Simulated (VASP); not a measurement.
Input of a VASP 6.6.1 run:

The input INCAR:

```
SYSTEM = Co3As
PREC = Accurate ; ENCUT = 520
EDIFF = 1E-6 ; ISMEAR = 0
SIGMA = 0.1 ; LREAL = .False.
LASPH = .True. ; NELM = 150
ALGO = Normal ; ISIF = 2
LWAVE = .False. ; LCHARG = .True.
ISPIN = 2 ; MAGMOM = 3 3 3 0
LORBIT = 11 ; LMAXMIX = 4
GGA = PS ; LELF = .True.
LVHAR = .True. ; NBANDS = 28
```

File KPOINTS:

```
Automatic mesh
0
Gamma
  6 6 6
  0 0 0
```

The input POSCAR:

```
Co3As
1.0
    0.0000000000      2.9062681676      2.9062681676
    2.9062681676      0.0000000000      2.9062681676
    2.9062681676      2.9062681676      0.0000000000
Co As
3 1
Direct
    0.5000000000      0.5000000000      0.5000000000
    0.7500000000      0.7500000000      0.7500000000
    0.2500000000      0.2500000000      0.2500000000
    0.0000000000      0.0000000000      0.0000000000
```

Potentials or basis: VASP PAW PBE potentials, release 64 (Co, As).

Run with:

```bash
$ cat potpaw_PBE.64/Co/POTCAR potpaw_PBE.64/As/POTCAR > POTCAR
$ mpirun -np 1 vasp_std > vasp.out
```

**Question.** Predict the pressure.

**Answer.** -13.8 GPa.

**Question.** Predict the net moment.

**Answer.** 4.57 μB per cell.

**Question.** Estimate the site moments.

**Answer.** Co +1.63, +1.47; As +0.04 μB.

**Question.** Estimate the band gap on the k mesh.

**Answer.** None (metal or under the smearing width).

Caveat: the PAW data sets were made with another functional, which shifts forces and pressure a little.

The PBEsol single point behind this (4 atoms in its input) took 53 s on one MPI rank of Intel Xeon Platinum 8259CL (Skylake/Cascade Lake). The host was shared with other jobs.
